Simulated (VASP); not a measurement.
# Ti3Cl in VASP: single point with PBE

Aim: the single point of Ti3Cl with PBE.

Program: VASP 6.6.1. These are calculated values, not measurements. Logs are shortened: lines on timing, memory, paths and dates and some standing lists are left out, and cuts for length are marked.

## Step 1: The cell of the first run

The cell holds a slab with vacuum, 4 atoms: a = 2.908 Å, b = 2.908 Å, c = 19.306 Å, α = 90.00°, β = 90.00°, γ = 90.00°.

## Step 2: Single point, PBE

Input file INCAR:

```
SYSTEM = Ti3Cl
  ALGO = Normal
  DIPOL = 0.5 0.5 0.356
  EDIFF = 1E-6
  ENCUT = 400
  GGA = PE
  GGA_COMPAT = .FALSE.
  IDIPOL = 3
  ISIF = 2
  ISMEAR = 0
  LASPH = .TRUE.
  LCHARG = .TRUE.
  LDIPOL = .TRUE.
  LELF = .TRUE.
  LREAL = .FALSE.
  LVACPOTAV = .TRUE.
  LVHAR = .TRUE.
  LWAVE = .FALSE.
  NBANDS = 30
  NELM = 120
  NELMDL = -8
  PREC = Accurate
  SIGMA = 0.1
```

Input file KPOINTS:

```
k-points
0
G
  9 9 1
  0 0 0
```

Input file POSCAR:

```
Ti3Cl
1.0
    2.9075446952      0.0000000000      0.0000000000
    0.0000000000      2.9075446952      0.0000000000
    0.0000000000      0.0000000000     19.3059824261
Ti Cl
3 1
Direct
    0.5000000000      0.5000000000      0.2071896634
    0.0000000000      0.0000000000      0.3057583540
    0.5000000000      0.5000000000      0.4043297178
    0.6666666667      0.8333333333      0.5059673961
```

Potentials or basis: VASP PAW PBE potentials, release 64 (Ti_sv, Cl).

Run with:

```bash
$ cat potpaw_PBE.64/Ti_sv/POTCAR potpaw_PBE.64/Cl/POTCAR > POTCAR
$ mpirun -np 1 vasp_std > vasp.out
```

OUTCAR:

```text
SYSTEM = Ti3Cl
   EDIFF = 1E-6
   ENCUT = 400
   GGA = PE
   ISIF = 2
   ISMEAR = 0
   LASPH = .TRUE.
   LREAL = .FALSE.
   NELM = 120
   NELMDL = -8
   PREC = Accurate

 ion  position               nearest neighbor table
   1  0.500  0.500  0.207-   2 2.80   2 2.80   2 2.80   2 2.80
   2  0.000  0.000  0.306-   1 2.80   1 2.80   1 2.80   1 2.80   3 2.80   3 2.80   3 2.80   3 2.80

   3  0.500  0.500  0.404-   4 2.24   2 2.80   2 2.80   2 2.80   2 2.80
   4  0.667  0.833  0.506-   3 2.24

  LATTYP: Found a simple tetragonal cell.
 ALAT       =     2.9075446952
 C/A-ratio  =     6.6399606713

  Lattice vectors:

 A1 = (   2.9075446952,   0.0000000000,   0.0000000000)
 A2 = (   0.0000000000,   2.9075446952,   0.0000000000)
 A3 = (   0.0000000000,   0.0000000000,  19.3059824261)

Analysis of symmetry for initial positions (statically):
=====================================================================
 Subroutine PRICEL returns:
 Original cell was already a primitive cell.

 Routine SETGRP: Setting up the symmetry group for a
 simple tetragonal supercell.

 Subroutine GETGRP returns: Found  1 space group operations
 (whereof  1 operations were pure point group operations)
 out of a pool of 16 trial point group operations.

The static configuration has the point symmetry C_1 .

Analysis of symmetry for dynamics (positions and initial velocities):
=====================================================================
 Subroutine PRICEL returns:
 Original cell was already a primitive cell.

 Routine SETGRP: Setting up the symmetry group for a
 simple tetragonal supercell.

 Subroutine GETGRP returns: Found  1 space group operations
 (whereof  1 operations were pure point group operations)
 out of a pool of 16 trial point group operations.

The dynamic configuration has the point symmetry C_1 .

 Subroutine INISYM returns: Found  1 space group operations
 (whereof  1 operations are pure point group operations),
 and found     1 'primitive' translations

----------------------------------------------------------------------------------------

                                     Primitive cell

  volume of cell :     163.2092

  direct lattice vectors                    reciprocal lattice vectors
     2.907544695  0.000000000  0.000000000     0.343932804  0.000000000  0.000000000
     0.000000000  2.907544695  0.000000000     0.000000000  0.343932804  0.000000000
     0.000000000  0.000000000 19.305982426     0.000000000  0.000000000  0.051797416

  length of vectors
     2.907544695  2.907544695 19.305982426     0.343932804  0.343932804  0.051797416

  position of ions in fractional coordinates (direct lattice)
     0.500000000  0.500000000  0.207189663
     0.000000000  0.000000000  0.305758354
     0.500000000  0.500000000  0.404329718
     0.666666667  0.833333333  0.505967396

  ion indices of the primitive-cell ions
   primitive index   ion index
                 1           1
                 2           2
                 3           3
                 4           4

----------------------------------------------------------------------------------------

 KPOINTS: k-points

Automatic generation of k-mesh.
 Grid dimensions read from file:
 generate k-points for:    9    9    1

 Generating k-lattice:

  Cartesian coordinates                     Fractional coordinates (reciprocal lattice)
     0.038214756  0.000000000  0.000000000     0.111111111  0.000000000  0.000000000
     0.000000000  0.038214756  0.000000000     0.000000000  0.111111111  0.000000000
     0.000000000  0.000000000  0.051797416     0.000000000  0.000000000  1.000000000

  Length of vectors
     0.038214756  0.038214756  0.051797416

  Shift w.r.t. Gamma in fractional coordinates (k-lattice)
     0.000000000  0.000000000  0.000000000

 Subroutine IBZKPT returns following result:
 ===========================================

 Found     41 irreducible k-points:

 Following reciprocal coordinates:
            Coordinates               Weight
  0.000000  0.000000  0.000000      1.000000
  0.111111  0.000000  0.000000      2.000000
  0.000000  0.111111  0.000000      2.000000
  0.222222  0.000000  0.000000      2.000000
  0.000000  0.222222  0.000000      2.000000
  0.333333  0.000000  0.000000      2.000000
[... 16 lines left out ...]
  0.111111  0.444444  0.000000      2.000000
  0.222222  0.222222  0.000000      2.000000
 [... further k-points ...]
   k-points           NKPTS =     41   k-points in BZ     NKDIM =     41   number of bands    NBANDS=     30
   number of dos      NEDOS =    301   number of ions     NIONS =      4
   total plane-waves  NPLWV =  50400
   dimension x,y,z NGX =    20 NGY =   20 NGZ =  126
   dimension x,y,z NGXF=    40 NGYF=   40 NGZF=  252
   ions per type =               3   1
   NGX,Y,Z   is equivalent  to a cutoff of  11.44, 11.44, 10.85 a.u.
   NGXF,Y,Z  is equivalent  to a cutoff of  22.87, 22.87, 21.70 a.u.
 SYSTEM =  Ti3Cl
   PREC   = accura    normal or accurate (medium, high low for compatibility)
   ISTART =      0    job   : 0-new  1-cont  2-samecut
   ICHARG =      2    charge: 1-file 2-atom 10-const
   ISPIN  =      1    spin polarized calculation?
   LNONCOLLINEAR =      F non collinear calculations
   LSORBIT =      F    spin-orbit coupling
   LASPH  =      T    aspherical Exc in radial PAW
   ENCUT  =  400.0 eV  29.40 Ry    5.42 a.u.   4.74  4.74 31.48*2*pi/ulx,y,z
   NELM   =    120;   NELMIN=  2; NELMDL= -8     # of ELM steps
   EDIFF  = 0.1E-05   stopping-criterion for ELM
   LREAL  =      F    real-space projection
   EDIFFG = 0.1E-04   stopping-criterion for IOM
   NSW    =      0    number of steps for IOM
   IBRION =     -1    ionic relax: 0-MD 1-quasi-New 2-CG
   NFREE  =      0    steps in history (QN), initial steepest desc. (CG)
   ISIF   =      2    stress and relaxation
   ISYM   =      2    0-nonsym 1-usesym 2-fastsym
   POTIM  = 0.5000    time-step for ionic-motion
   TEBEG  =    0.0;   TEEND  =   0.0 temperature during run
   PSTRESS=    0.0 pullay stress
   NELECT =      43.0000    total number of electrons
   NUPDOWN=      -1.0000    fix difference up-down
   EMIN   =  10.00;   EMAX   =-10.00  energy-range for DOS
   EFERMI =   0.00;   METHOD = LEGACY
   ISMEAR =     0;   SIGMA  =   0.10  broadening in eV -4-tet -1-fermi 0-gaus
   EFERMI_NEDOS =   21; number of points for ismear=-14 and -15
   IALGO  =     38    algorithm
   IMIX   =      4    mixing-type and parameters
     AMIX     =   0.40;   BMIX     =  1.00
     AMIX_MAG =   1.60;   BMIX_MAG =  1.00
  volume/ion in A,a.u.               =      40.80       275.35
  Fermi-wavevector in a.u.,A,eV,Ry     =   1.049501  1.983269 14.986161  1.101452
  Thomas-Fermi vector in A             =   2.184466
   LORBIT       =      0    0 simple, 1 ext, 2 COOP (PROOUT), +10 PAW based schemes
   GGA     = PE    functional components
   LHFCALC =     F    Hartree Fock is set to
   AEXX    =    0.0000 exact exchange contribution
   IVDW    =     0    specifies the selected vdW correction
   LEPSILON=     F    determine dielectric tensor
   LRPA    =     F    only Hartree local field effects (RPA)
 non-spin polarized calculation
 Gauss-broadening in eV      SIGMA  =   0.10
  energy-cutoff  :      400.00
  volume of cell :      163.21
 maximum number of plane-waves:      2987
   NGX =  9   NGY =  9   NGZ = 63

 dipolmoment           0.000000      0.000000     -0.008473 electrons x Angstroem

 number of electron      43.0000024 magnetization

 dipolmoment           0.000000      0.000000      0.074847 electrons x Angstroem

 Free energy of the ion-electron system (eV)
  ---------------------------------------------------
  ext. energy  EPLUGINS =         0.00000000
  ---------------------------------------------------
  free energy    TOTEN  =       -25.54164961 eV

  energy without entropy =      -25.50533105  energy(sigma->0) =      -25.52349033

 E-fermi :   0.6913     XC(G=0):  -5.5342

 val. band max:        0.6881036470   @ k =  -0.1111   0.3333   0.0000
 cond. band min:       0.7001761814   @ k =  -0.3333   0.3333   0.0000
 fundamental gap:      0.0120725344
 Fermi energy:         0.6912758648

 k-point     1 :       0.0000    0.0000    0.0000
  band No.  band energies     occupation
      1     -56.2129      2.00000
      2     -56.0930      2.00000
      3     -55.6197      2.00000
      4     -32.6208      2.00000
      5     -32.4943      2.00000
      6     -32.2922      2.00000
[... 22 lines left out ...]
     29       3.1665      0.00000
     30       3.3333      0.00000

 k-point     2 :       0.1111    0.0000    0.0000
  band No.  band energies     occupation
      1     -56.2073      2.00000
      2     -56.0873      2.00000
      3     -55.6164      2.00000
      4     -32.6114      2.00000
      5     -32.4994      2.00000
      6     -32.3232      2.00000
[... 22 lines left out ...]
     29       3.1045      0.00000
     30       3.2562      0.00000

 k-point     3 :       0.0000    0.1111    0.0000
  band No.  band energies     occupation
      1     -56.2072      2.00000
      2     -56.0873      2.00000
      3     -55.6164      2.00000
      4     -32.6108      2.00000
      5     -32.4994      2.00000
      6     -32.3264      2.00000
[... 22 lines left out ...]
     29       3.1077      0.00000
     30       3.2840      0.00000

 k-point     4 :       0.2222    0.0000    0.0000
  band No.  band energies     occupation
      1     -56.1930      2.00000
      2     -56.0730      2.00000
      3     -55.6081      2.00000
      4     -32.5948      2.00000
      5     -32.5180      2.00000
      6     -32.4195      2.00000
[... 616 lines left out ...]
     29       2.8412      0.00000
     30       3.4525      0.00000

 k-point    23 :       0.1111    0.4444    0.0000
  band No.  band energies     occupation
      1     -56.1611      2.00000
      2     -56.0409      2.00000
      3     -55.5885      2.00000
      4     -32.6640      2.00000
      5     -32.5931      2.00000
      6     -32.5056      2.00000
[... 22 lines left out ...]
     29       3.3618      0.00000
     30       3.4864      0.00000

 k-point    24 :       0.2222    0.2222    0.0000
  band No.  band energies     occupation
      1     -56.1743      2.00000
      2     -56.0543      2.00000
      3     -55.5946      2.00000
      4     -32.5693      2.00000
      5     -32.4908      2.00000
      6     -32.4277      2.00000
[... 22 lines left out ...]
     29       3.0650      0.00000
     30       3.2363      0.00000

 [... further k-points ...]

------------------------ aborting loop because EDIFF is reached ----------------------------------------

  FORCE on cell =-STRESS in cart. coord.  units (eV):
  Direction    XX          YY          ZZ          XY          YZ          ZX
  --------------------------------------------------------------------------------------
  -------------------------------------------------------------------------------------
  Total        2.6188990      2.7035584      1.0787183      0.2702311      1.1940848      0.0488639
  in kB       25.7089665     26.5400439     10.5894631      2.6527802     11.7219814      0.4796822
  external PRESSURE =      20.9461578 kB  Pullay stress =       0.0000000 kB

 VOLUME and BASIS-vectors are now :
 -----------------------------------------------------------------------------
  energy-cutoff  :      400.00
  volume of cell :      163.21
      direct lattice vectors                 reciprocal lattice vectors
     2.907544695  0.000000000  0.000000000     0.343932804  0.000000000  0.000000000
     0.000000000  2.907544695  0.000000000     0.000000000  0.343932804  0.000000000
     0.000000000  0.000000000 19.305982426     0.000000000  0.000000000  0.051797416

 POSITION                                       TOTAL-FORCE (eV/Angst)
 -----------------------------------------------------------------------------------
      1.45377      1.45377      4.00000         0.011827      0.030657     -0.006740
      0.00000      0.00000      5.90297        -0.060564     -0.040425     -0.703504
      1.45377      1.45377      7.80598         0.058598     -0.620729      0.699220
      1.93836      2.42295      9.76820        -0.009860      0.630497      0.011024
 -----------------------------------------------------------------------------------
    total drift:                                0.000093     -0.000065      0.000408

  FREE ENERGIE OF THE ION-ELECTRON SYSTEM (eV)
  ---------------------------------------------------
  free  energy   TOTEN  =       -25.5416496134 eV

  energy  without entropy=      -25.5053310510  energy(sigma->0) =      -25.52349033

 vacuum level on the upper side and lower side of the slab         5.991         4.388
```

Run time: 6 min. Hardware: 1 thread of Intel Xeon 8481C, shared host; peak memory 0.27 GiB.

Results:

```yaml
Free_energy: -25.5416 eV
Largest_force: 0.937 eV/Å
Band_gap_on_the_k_mesh: zero (an odd number of electrons rules out a gap without spin polarisation)
```

Forces in eV/Å, atoms in the order of the input:
```
Ti   0.012  0.031 -0.007
Ti  -0.061 -0.040 -0.704
Ti   0.059 -0.621  0.699
Cl  -0.010  0.630  0.011
```
